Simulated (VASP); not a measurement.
# LaOF (LaOF (P4/nmm)) (P4/nmm) in VASP: single point with LDA

Aim: the single point of LaOF (LaOF (P4/nmm)) with LDA.

Everything below comes from runs of VASP 6.6.1. Logs are shortened: lines on timing, memory, paths and dates and some standing lists are left out, and cuts for length are marked.

## Step 1: The cell of the first run

Symmetry: P4/nmm, No. 129, tetragonal system. The conventional cell has a = 4.001 Å, b = 4.001 Å, c = 5.712 Å, α = 90.00°, β = 90.00°, γ = 90.00°. Within 3.1 Å of La (site symmetry 4mm) lie 4 O at 2.36 Å and 4 F at 2.57 Å. O (site symmetry -4m2) has 4 La at 2.36 Å and 4 O at 2.83 Å and 2 F at 2.86 Å within 3.1 Å. Within 3.4 Å of F (site symmetry -4m2) lie 4 La at 2.57 Å and 4 F at 2.83 Å and 2 O at 2.86 Å.

## Step 2: Single point, LDA

INCAR

```
PREC = Accurate
ENCUT = 520
EDIFF = 1E-7
ISMEAR = -1
SIGMA = 0.01
LREAL = False
LASPH = True
NELM = 80
ALGO = Normal
ISIF = 2
LWAVE = False
LCHARG = False
NBANDS = 60
```

KPOINTS

```
regular mesh
0
Gamma
  2 2 2
```

POSCAR

```
LaOF
1.0
    4.0011947900      4.0011947900      0.0000000000
   -4.0011947900      4.0011947900      0.0000000000
    0.0000000000      0.0000000000      5.7121769900
La O F
4 4 4
Direct
    0.2500000000      0.7500000000      0.7180017700
    0.7500000000      0.2500000000      0.7180017700
    0.2500000000      0.2500000000      0.2819982300
    0.7500000000      0.7500000000      0.2819982300
    0.0000000000      0.0000000000      0.5000000000
    0.5000000000      0.5000000000      0.5000000000
    0.0000000000      0.5000000000      0.5000000000
    0.5000000000      0.0000000000      0.5000000000
    0.0000000000      0.5000000000      0.0000000000
    0.5000000000      0.0000000000      0.0000000000
    0.0000000000      0.0000000000      0.0000000000
    0.5000000000      0.5000000000      0.0000000000
```

Potentials or basis: VASP PAW LDA potentials, release 64 (La, O, F).

Started as:

```bash
$ cat potpaw_LDA.64/La/POTCAR potpaw_LDA.64/O/POTCAR potpaw_LDA.64/F/POTCAR > POTCAR
$ mpirun -np 1 vasp_std > vasp.out
```

OUTCAR:

```text
PREC = Accurate
   ENCUT = 520
   EDIFF = 1E-7
   ISMEAR = -1
   LREAL = False
   LASPH = True
   NELM = 80
   ISIF = 2

 ion  position               nearest neighbor table
   1  0.250  0.750  0.718-   5 2.36   6 2.36   7 2.36   8 2.36   9 2.57  10 2.57  11 2.57  12 2.57

   2  0.750  0.250  0.718-   5 2.36   6 2.36   7 2.36   8 2.36   9 2.57  10 2.57  11 2.57  12 2.57

   3  0.250  0.250  0.282-   5 2.36   6 2.36   7 2.36   8 2.36   9 2.57  10 2.57  11 2.57  12 2.57
[... 18 lines left out ...]
 A1 = (   4.0011947900,   4.0011947900,   0.0000000000)
 A2 = (  -4.0011947900,   4.0011947900,   0.0000000000)
 A3 = (   0.0000000000,   0.0000000000,   5.7121769900)

Analysis of symmetry for initial positions (statically):
=====================================================================
 Subroutine PRICEL returns following result:

  LATTYP: Found a simple tetragonal cell.
 ALAT       =     4.0011947900
 C/A-ratio  =     1.4276178216

  Lattice vectors:

 A1 = (   4.0011947900,   0.0000000000,   0.0000000000)
 A2 = (   0.0000000000,   4.0011947900,   0.0000000000)
 A3 = (   0.0000000000,   0.0000000000,   5.7121769900)

   2 primitive cells build up your supercell.

 Routine SETGRP: Setting up the symmetry group for a
 simple tetragonal supercell.

 Subroutine GETGRP returns: Found 16 space group operations
 (whereof  8 operations were pure point group operations)
 out of a pool of 16 trial point group operations.

The static configuration has the point symmetry D_2d.
 The point group associated with its full space group is D_4h.

Analysis of symmetry for dynamics (positions and initial velocities):
=====================================================================
 Subroutine PRICEL returns following result:

  LATTYP: Found a simple tetragonal cell.
 ALAT       =     4.0011947900
 C/A-ratio  =     1.4276178216

  Lattice vectors:

 A1 = (   4.0011947900,   0.0000000000,   0.0000000000)
 A2 = (   0.0000000000,   4.0011947900,   0.0000000000)
 A3 = (   0.0000000000,   0.0000000000,   5.7121769900)

   2 primitive cells build up your supercell.

 Routine SETGRP: Setting up the symmetry group for a
 simple tetragonal supercell.

 Subroutine GETGRP returns: Found 16 space group operations
 (whereof  8 operations were pure point group operations)
 out of a pool of 16 trial point group operations.

[... 96 lines left out ...]
   ISIF   =      2    stress and relaxation
   ISYM   =      2    0-nonsym 1-usesym 2-fastsym
   POTIM  = 0.5000    time-step for ionic-motion
   TEBEG  =    0.0;   TEEND  =   0.0 temperature during run
   PSTRESS=    0.0 pullay stress
   NELECT =      96.0000    total number of electrons
   NUPDOWN=      -1.0000    fix difference up-down
   EMIN   =  10.00;   EMAX   =-10.00  energy-range for DOS
   EFERMI =   0.00;   METHOD = LEGACY
   ISMEAR =    -1;   SIGMA  =   0.01  broadening in eV -4-tet -1-fermi 0-gaus
   EFERMI_NEDOS =   21; number of points for ismear=-14 and -15
   IALGO  =     38    algorithm
   IMIX   =      4    mixing-type and parameters
     AMIX     =   0.40;   BMIX     =  1.00
     AMIX_MAG =   1.60;   BMIX_MAG =  1.00
  volume/ion in A,a.u.               =      15.24       102.86
  Fermi-wavevector in a.u.,A,eV,Ry     =   1.320570  2.495516 23.727284  1.743906
  Thomas-Fermi vector in A             =   2.450387
   LORBIT       =      0    0 simple, 1 ext, 2 COOP (PROOUT), +10 PAW based schemes
   GGA     = CA    functional components
   LHFCALC =     F    Hartree Fock is set to
   AEXX    =    0.0000 exact exchange contribution
   IVDW    =     0    specifies the selected vdW correction
   LEPSILON=     F    determine dielectric tensor
   LRPA    =     F    only Hartree local field effects (RPA)
 non-spin polarized calculation
  energy-cutoff  :      520.00
  volume of cell :      182.90
 maximum number of plane-waves:      4945
   NGX = 21   NGY = 21   NGZ = 21

 number of electron      95.9999913 magnetization

 Free energy of the ion-electron system (eV)
  ---------------------------------------------------
  ext. energy  EPLUGINS =         0.00000000
  ---------------------------------------------------
  free energy    TOTEN  =      -101.84011275 eV

  energy without entropy =     -101.84011275  energy(sigma->0) =     -101.84011275

 E-fermi :   5.1588     XC(G=0): -10.7940

 val. band max:        4.8868845710   @ k =   0.5000   0.0000   0.5000
 cond. band min:       9.4507466553   @ k =   0.0000   0.0000   0.5000
 fundamental gap:      4.5638620843
 Fermi energy:         5.1587958910

 k-point     1 :       0.0000    0.0000    0.0000
  band No.  band energies     occupation
      1     -24.5351      2.00000
      2     -24.2236      2.00000
      3     -24.2236      2.00000
      4     -24.2076      2.00000
      5     -17.0828      2.00000
      6     -16.9872      2.00000
[... 367 lines left out ...]
     59      10.4094      0.00000
     60      10.4486      0.00000

------------------------ aborting loop because EDIFF is reached ----------------------------------------

  FORCE on cell =-STRESS in cart. coord.  units (eV):
  Direction    XX          YY          ZZ          XY          YZ          ZX
  --------------------------------------------------------------------------------------
  -------------------------------------------------------------------------------------
  Total       -0.0942654     -0.0942654     -0.1045994      0.0000000     -0.0000000      0.0000000
  in kB       -0.8257559     -0.8257559     -0.9162810      0.0000000     -0.0000000      0.0000000
  external PRESSURE =      -0.8559309 kB  Pullay stress =       0.0000000 kB

 VOLUME and BASIS-vectors are now :
 -----------------------------------------------------------------------------
  energy-cutoff  :      520.00
  volume of cell :      182.90
      direct lattice vectors                 reciprocal lattice vectors
     4.001194790  4.001194790  0.000000000     0.124962674  0.124962674  0.000000000
    -4.001194790  4.001194790  0.000000000    -0.124962674  0.124962674  0.000000000
     0.000000000  0.000000000  5.712176990     0.000000000  0.000000000  0.175064604

 POSITION                                       TOTAL-FORCE (eV/Angst)
 -----------------------------------------------------------------------------------
     -2.00060      4.00119      4.10135         0.000000     -0.000000     -0.000336
      2.00060      4.00119      4.10135        -0.000000      0.000000     -0.000336
      0.00000      2.00060      1.61082        -0.000000      0.000000      0.000336
      0.00000      6.00179      1.61082        -0.000000     -0.000000      0.000336
      0.00000      0.00000      2.85609        -0.000000      0.000000      0.000000
      0.00000      4.00119      2.85609        -0.000000      0.000000     -0.000000
     -2.00060      2.00060      2.85609         0.000000     -0.000000      0.000000
      2.00060      2.00060      2.85609         0.000000     -0.000000      0.000000
     -2.00060      2.00060      0.00000         0.000000      0.000000     -0.000000
      2.00060      2.00060      0.00000         0.000000     -0.000000      0.000000
      0.00000      0.00000      0.00000        -0.000000     -0.000000      0.000000
      0.00000      4.00119      0.00000         0.000000      0.000000      0.000000
 -----------------------------------------------------------------------------------
    total drift:                               -0.000000      0.000000     -0.000000

  FREE ENERGIE OF THE ION-ELECTRON SYSTEM (eV)
  ---------------------------------------------------
  free  energy   TOTEN  =      -101.8401127472 eV

  energy  without entropy=     -101.8401127472  energy(sigma->0) =     -101.84011275
```

It took 2.2 min on 1 thread of AMD EPYC 7R43 (Zen 3), shared host; peak memory 0.21 GiB.

Results:

- Free energy: -101.8401 eV
- Pressure: -0.1 GPa
- Band gap on the k mesh: 4.56 eV

Caveat: the k points lie up to 0.56 Å⁻¹ apart; spin-orbit coupling is left out, which moves the levels of the heavy elements. Expect the measured gap to be larger: semilocal functionals such as LDA lack the derivative discontinuity.
